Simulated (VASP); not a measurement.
# CaPd (Pm-3m) in VASP: single point with PBEsol

Aim: the single point of CaPd with PBEsol.

Everything below comes from runs of VASP 6.6.1. Logs are shortened: lines on timing, memory, paths and dates and some standing lists are left out, and cuts for length are marked.

### Step 1. The cell of the first run

Symmetry: Pm-3m, No. 221, cubic system. The conventional cell has a = 3.506 Å, b = 3.506 Å, c = 3.506 Å, α = 90.00°, β = 90.00°, γ = 90.00°. Within 4.0 Å of Ca (site symmetry m-3m) lie 8 Pd at 3.04 Å and 6 Ca at 3.51 Å. Within 4.0 Å of Pd (site symmetry m-3m) lie 8 Ca at 3.04 Å and 6 Pd at 3.51 Å.

### Step 2. Single point, PBEsol

INCAR reads:

```
SYSTEM = CaPd
ALGO     = Normal         ! electronic algorithm
EDIFF    = 1E-6           ! SCF threshold, eV
ENCUT    = 520            ! plane-wave cutoff, eV
GGA      = PS             ! functional
ISIF     = 2              ! what is computed and relaxed
ISMEAR   = 1              ! smearing method
LASPH    = .True.         ! aspherical terms in the spheres
LCHARG   = .True.         ! write CHGCAR
LELF     = .True.         ! ELF
LREAL    = .False.        ! projectors in reciprocal space
LVHAR    = .True.       
LWAVE    = .False.        ! write WAVECAR
NBANDS   = 17             ! bands
NELM     = 80             ! most SCF steps
PREC     = Accurate       ! precision mode
SIGMA    = 0.1            ! smearing width, eV
```

KPOINTS reads:

```
k-points
0
Gamma
  6 6 6
  0 0 0
```

POSCAR reads:

```
CaPd
1.0
    3.5056854800      0.0000000000      0.0000000000
    0.0000000000      3.5056854800      0.0000000000
    0.0000000000      0.0000000000      3.5056854800
Ca Pd
1 1
Direct
    0.0000000000      0.0000000000      0.0000000000
    0.5000000000      0.5000000000      0.5000000000
```

Potentials or basis: VASP PAW PBE potentials, release 64 (Ca_sv, Pd).

On the command line:

```sh
cat potpaw_PBE.64/Ca_sv/POTCAR potpaw_PBE.64/Pd/POTCAR > POTCAR
mpirun -np 1 vasp_std > vasp.out
```

OUTCAR:

```text
SYSTEM = CaPd
   EDIFF = 1E-6
   ENCUT = 520
   GGA = PS
   ISIF = 2
   ISMEAR = 1
   LASPH = .True.
   LREAL = .False.
   NELM = 80
   PREC = Accurate

 ion  position               nearest neighbor table
   1  0.000  0.000  0.000-   2 3.04   2 3.04   2 3.04   2 3.04   2 3.04   2 3.04   2 3.04   2 3.04

   2  0.500  0.500  0.500-   1 3.04   1 3.04   1 3.04   1 3.04   1 3.04   1 3.04   1 3.04   1 3.04

  LATTYP: Found a simple cubic cell.
 ALAT       =     3.5056854800

  Lattice vectors:

 A1 = (   3.5056854800,   0.0000000000,   0.0000000000)
 A2 = (   0.0000000000,   3.5056854800,   0.0000000000)
 A3 = (   0.0000000000,   0.0000000000,   3.5056854800)

Analysis of symmetry for initial positions (statically):
=====================================================================
 Subroutine PRICEL returns:
 Original cell was already a primitive cell.

 Routine SETGRP: Setting up the symmetry group for a
 simple cubic supercell.

 Subroutine GETGRP returns: Found 48 space group operations
[... 9 lines left out ...]

 Routine SETGRP: Setting up the symmetry group for a
 simple cubic supercell.

 Subroutine GETGRP returns: Found 48 space group operations
[... 11 lines left out ...]
                                     Primitive cell

  volume of cell :      43.0843

  direct lattice vectors                    reciprocal lattice vectors
     3.505685480  0.000000000  0.000000000     0.285250918  0.000000000  0.000000000
     0.000000000  3.505685480  0.000000000     0.000000000  0.285250918  0.000000000
     0.000000000  0.000000000  3.505685480     0.000000000  0.000000000  0.285250918

  length of vectors
     3.505685480  3.505685480  3.505685480     0.285250918  0.285250918  0.285250918

  position of ions in fractional coordinates (direct lattice)
[... 8 lines left out ...]
----------------------------------------------------------------------------------------

 KPOINTS: k-points

Automatic generation of k-mesh.
 Grid dimensions read from file:
 generate k-points for:    6    6    6

 Generating k-lattice:

  Cartesian coordinates                     Fractional coordinates (reciprocal lattice)
     0.047541820  0.000000000  0.000000000     0.166666667  0.000000000  0.000000000
     0.000000000  0.047541820  0.000000000     0.000000000  0.166666667  0.000000000
     0.000000000  0.000000000  0.047541820     0.000000000  0.000000000  0.166666667

  Length of vectors
     0.047541820  0.047541820  0.047541820

  Shift w.r.t. Gamma in fractional coordinates (k-lattice)
     0.000000000  0.000000000  0.000000000

 Subroutine IBZKPT returns following result:
 ===========================================

 Found     20 irreducible k-points:

 Following reciprocal coordinates:
            Coordinates               Weight
  0.000000  0.000000  0.000000      1.000000
  0.166667  0.000000  0.000000      6.000000
  0.333333  0.000000  0.000000      6.000000
  0.500000  0.000000  0.000000      3.000000
  0.166667  0.166667  0.000000     12.000000
  0.333333  0.166667  0.000000     24.000000
[... 12 lines left out ...]
  0.500000  0.500000  0.333333      6.000000
  0.500000  0.500000  0.500000      1.000000
   k-points           NKPTS =     20   k-points in BZ     NKDIM =     20   number of bands    NBANDS=     17
   number of dos      NEDOS =    301   number of ions     NIONS =      2
   total plane-waves  NPLWV =  21952
   dimension x,y,z NGX =    28 NGY =   28 NGZ =   28
   dimension x,y,z NGXF=    56 NGYF=   56 NGZF=   56
   ions per type =               1   1
   NGX,Y,Z   is equivalent  to a cutoff of  13.28, 13.28, 13.28 a.u.
   NGXF,Y,Z  is equivalent  to a cutoff of  26.56, 26.56, 26.56 a.u.
 SYSTEM =  CaPd
   PREC   = accura    normal or accurate (medium, high low for compatibility)
   ISTART =      0    job   : 0-new  1-cont  2-samecut
   ICHARG =      2    charge: 1-file 2-atom 10-const
   ISPIN  =      1    spin polarized calculation?
   LNONCOLLINEAR =      F non collinear calculations
   LSORBIT =      F    spin-orbit coupling
   LASPH  =      T    aspherical Exc in radial PAW
   ENCUT  =  520.0 eV  38.22 Ry    6.18 a.u.   6.52  6.52  6.52*2*pi/ulx,y,z
   NELM   =     80;   NELMIN=  2; NELMDL= -5     # of ELM steps
   EDIFF  = 0.1E-05   stopping-criterion for ELM
   LREAL  =      F    real-space projection
   EDIFFG = 0.1E-04   stopping-criterion for IOM
   NSW    =      0    number of steps for IOM
   IBRION =     -1    ionic relax: 0-MD 1-quasi-New 2-CG
   NFREE  =      0    steps in history (QN), initial steepest desc. (CG)
   ISIF   =      2    stress and relaxation
   ISYM   =      2    0-nonsym 1-usesym 2-fastsym
   POTIM  = 0.5000    time-step for ionic-motion
   TEBEG  =    0.0;   TEEND  =   0.0 temperature during run
   PSTRESS=    0.0 pullay stress
   NELECT =      20.0000    total number of electrons
   NUPDOWN=      -1.0000    fix difference up-down
   EMIN   =  10.00;   EMAX   =-10.00  energy-range for DOS
   EFERMI =   0.00;   METHOD = LEGACY
   ISMEAR =     1;   SIGMA  =   0.10  broadening in eV -4-tet -1-fermi 0-gaus
   EFERMI_NEDOS =   21; number of points for ismear=-14 and -15
   IALGO  =     38    algorithm
   IMIX   =      4    mixing-type and parameters
     AMIX     =   0.40;   BMIX     =  1.00
     AMIX_MAG =   1.60;   BMIX_MAG =  1.00
  volume/ion in A,a.u.               =      21.54       145.37
  Fermi-wavevector in a.u.,A,eV,Ry     =   1.267589  2.395396 21.861603  1.606782
  Thomas-Fermi vector in A             =   2.400729
   LORBIT       =      0    0 simple, 1 ext, 2 COOP (PROOUT), +10 PAW based schemes
   GGA     = PS    functional components
   LHFCALC =     F    Hartree Fock is set to
   AEXX    =    0.0000 exact exchange contribution
   IVDW    =     0    specifies the selected vdW correction
   LEPSILON=     F    determine dielectric tensor
   LRPA    =     F    only Hartree local field effects (RPA)
 non-spin polarized calculation
 Methfessel and Paxton  Order N= 1 SIGMA  =   0.10
  energy-cutoff  :      520.00
  volume of cell :       43.08
 maximum number of plane-waves:      1189
 NGX is ok and might be reduce to    28
   NGX = 13   NGY = 13   NGZ = 13

 number of electron      19.9999995 magnetization

 Free energy of the ion-electron system (eV)
  ---------------------------------------------------
  ext. energy  EPLUGINS =         0.00000000
  ---------------------------------------------------
  free energy    TOTEN  =        -9.27369958 eV

  energy without entropy =       -9.27215771  energy(sigma->0) =       -9.27318562

 E-fermi :   5.0312     XC(G=0): -10.6666

 val. band max:        4.9930990066   @ k =   0.5000   0.3333   0.0000
 cond. band min:       5.0423825978   @ k =   0.5000   0.3333   0.3333
 fundamental gap:      0.0492835912
 Fermi energy:         5.0311964747

 k-point     1 :       0.0000    0.0000    0.0000
  band No.  band energies     occupation
      1     -35.0175      2.00000
      2     -16.0332      2.00000
      3     -16.0332      2.00000
      4     -16.0332      2.00000
      5       0.0217      2.00000
      6       1.9519      2.00000
[... 9 lines left out ...]
     16      12.7101      0.00000
     17      12.7101      0.00000

 k-point     2 :       0.1667    0.0000    0.0000
  band No.  band energies     occupation
      1     -35.0120      2.00000
      2     -16.1004      2.00000
      3     -16.0289      2.00000
      4     -16.0289      2.00000
      5       0.4407      2.00000
      6       2.0525      2.00000
[... 9 lines left out ...]
     16      11.6881      0.00000
     17      14.1330      0.00000

 k-point     3 :       0.3333    0.0000    0.0000
  band No.  band energies     occupation
      1     -35.0010      2.00000
      2     -16.2321      2.00000
      3     -16.0202      2.00000
      4     -16.0202      2.00000
      5       1.4785      2.00000
      6       2.2720      2.00000
[... 9 lines left out ...]
     16      11.4003      0.00000
     17      16.4853      0.00000

 k-point     4 :       0.5000    0.0000    0.0000
  band No.  band energies     occupation
      1     -34.9954      2.00000
      2     -16.2965      2.00000
      3     -16.0158      2.00000
      4     -16.0158      2.00000
      5       2.0585      2.00000
      6       2.3933      2.00000
[... 9 lines left out ...]
     16      11.8034      0.00000
     17      17.9870      0.00000

 k-point     5 :       0.1667    0.1667    0.0000
  band No.  band energies     occupation
      1     -35.0067      2.00000
      2     -16.1001      2.00000
      3     -16.0881      2.00000
      4     -16.0239      2.00000
      5       0.8220      2.00000
      6       2.1737      2.00000
[... 9 lines left out ...]
     16      12.3146      0.00000
     17      13.3595      0.00000

 k-point     6 :       0.3333    0.1667    0.0000
  band No.  band energies     occupation
      1     -34.9959      2.00000
      2     -16.2222      2.00000
      3     -16.0812      2.00000
      4     -16.0141      2.00000
      5       1.6932      2.00000
      6       2.3718      2.00000
[... 9 lines left out ...]
     16      11.6757      0.00000
     17      14.7089      0.00000
[... 201 lines left out ...]
 k-point    17 :       0.3333    0.3333    0.3333
  band No.  band energies     occupation
      1     -34.9706      2.00000
      2     -16.1836      2.00000
      3     -16.1801      2.00000
      4     -16.1801      2.00000
      5       2.4137      2.00000
      6       2.6665      2.00000
[... 9 lines left out ...]
     16      12.7416      0.00000
     17      13.8530      0.00000

 k-point    18 :       0.5000    0.3333    0.3333
  band No.  band energies     occupation
      1     -34.9656      2.00000
      2     -16.2395      2.00000
      3     -16.1748      2.00000
      4     -16.1740      2.00000
      5       2.3568      2.00000
      6       2.5919      2.00000
[... 9 lines left out ...]
     16      12.1475      0.00000
     17      12.3275      0.00000

 k-point    19 :       0.5000    0.5000    0.3333
  band No.  band energies     occupation
      1     -34.9605      2.00000
      2     -16.2325      2.00000
      3     -16.2325      2.00000
      4     -16.1687      2.00000
      5       2.3641      2.00000
      6       2.5714      2.00000
[... 9 lines left out ...]
     16      12.2384      0.00000
     17      12.2384      0.00000

 k-point    20 :       0.5000    0.5000    0.5000
  band No.  band energies     occupation
      1     -34.9554      2.00000
      2     -16.2270      2.00000
      3     -16.2270      2.00000
      4     -16.2270      2.00000
      5       2.5063      2.00000
      6       2.5063      2.00000
[... 9 lines left out ...]
     16      13.1082      0.00000
     17      13.1082      0.00000

------------------------ aborting loop because EDIFF is reached ----------------------------------------

  FORCE on cell =-STRESS in cart. coord.  units (eV):
  Direction    XX          YY          ZZ          XY          YZ          ZX
  --------------------------------------------------------------------------------------
  -------------------------------------------------------------------------------------
  Total       -0.3449553     -0.3449553     -0.3449553      0.0000000      0.0000000      0.0000000
  in kB      -12.8278684    -12.8278684    -12.8278684      0.0000000      0.0000000      0.0000000
  external PRESSURE =     -12.8278684 kB  Pullay stress =       0.0000000 kB

 VOLUME and BASIS-vectors are now :
 -----------------------------------------------------------------------------
  energy-cutoff  :      520.00
  volume of cell :       43.08
      direct lattice vectors                 reciprocal lattice vectors
     3.505685480  0.000000000  0.000000000     0.285250918  0.000000000  0.000000000
     0.000000000  3.505685480  0.000000000     0.000000000  0.285250918  0.000000000
     0.000000000  0.000000000  3.505685480     0.000000000  0.000000000  0.285250918

 POSITION                                       TOTAL-FORCE (eV/Angst)
 -----------------------------------------------------------------------------------
      0.00000      0.00000      0.00000         0.000000      0.000000      0.000000
      1.75284      1.75284      1.75284         0.000000      0.000000      0.000000
 -----------------------------------------------------------------------------------
    total drift:                                0.000000      0.000000      0.000000

  FREE ENERGIE OF THE ION-ELECTRON SYSTEM (eV)
  ---------------------------------------------------
  free  energy   TOTEN  =        -9.2736995787 eV

  energy  without entropy=       -9.2721577070  energy(sigma->0) =       -9.27318562
```

Wall time 24 s (1 thread of Intel Xeon 8259CL, shared host); peak memory 0.16 GiB.

What came out:

| Quantity | Value |
| --- | --- |
| Free energy | -9.2737 eV |
| Pressure | -1.3 GPa |
| Band gap on the k mesh | zero (bands 10 and 11 overlap by 0.83 eV) |

Levels at points of the mesh, in eV from the Fermi level:
```csv
k point,band 6,band 7,band 8,band 9,band 10,band 11,band 12,band 13,band 14,band 15
"(0.00, 0.00, 0.00)",-3.08,-3.08,-1.72,-1.72,-1.72,3.25,3.25,6.03,6.03,6.03
"(0.50, 0.00, 0.00)",-2.64,-1.96,-1.96,-1.57,-1.41,-0.10,2.49,3.73,3.73,5.69
"(0.50, 0.50, 0.00)",-3.07,-2.25,-2.25,-1.14,0.45,1.67,1.67,3.61,5.51,5.51
"(0.50, 0.50, 0.50)",-2.52,-2.52,-1.12,-1.12,0.67,0.67,0.67,4.83,6.69,6.69
```

Caveat: the PAW data sets were made with another functional, which shifts forces and pressure a little.
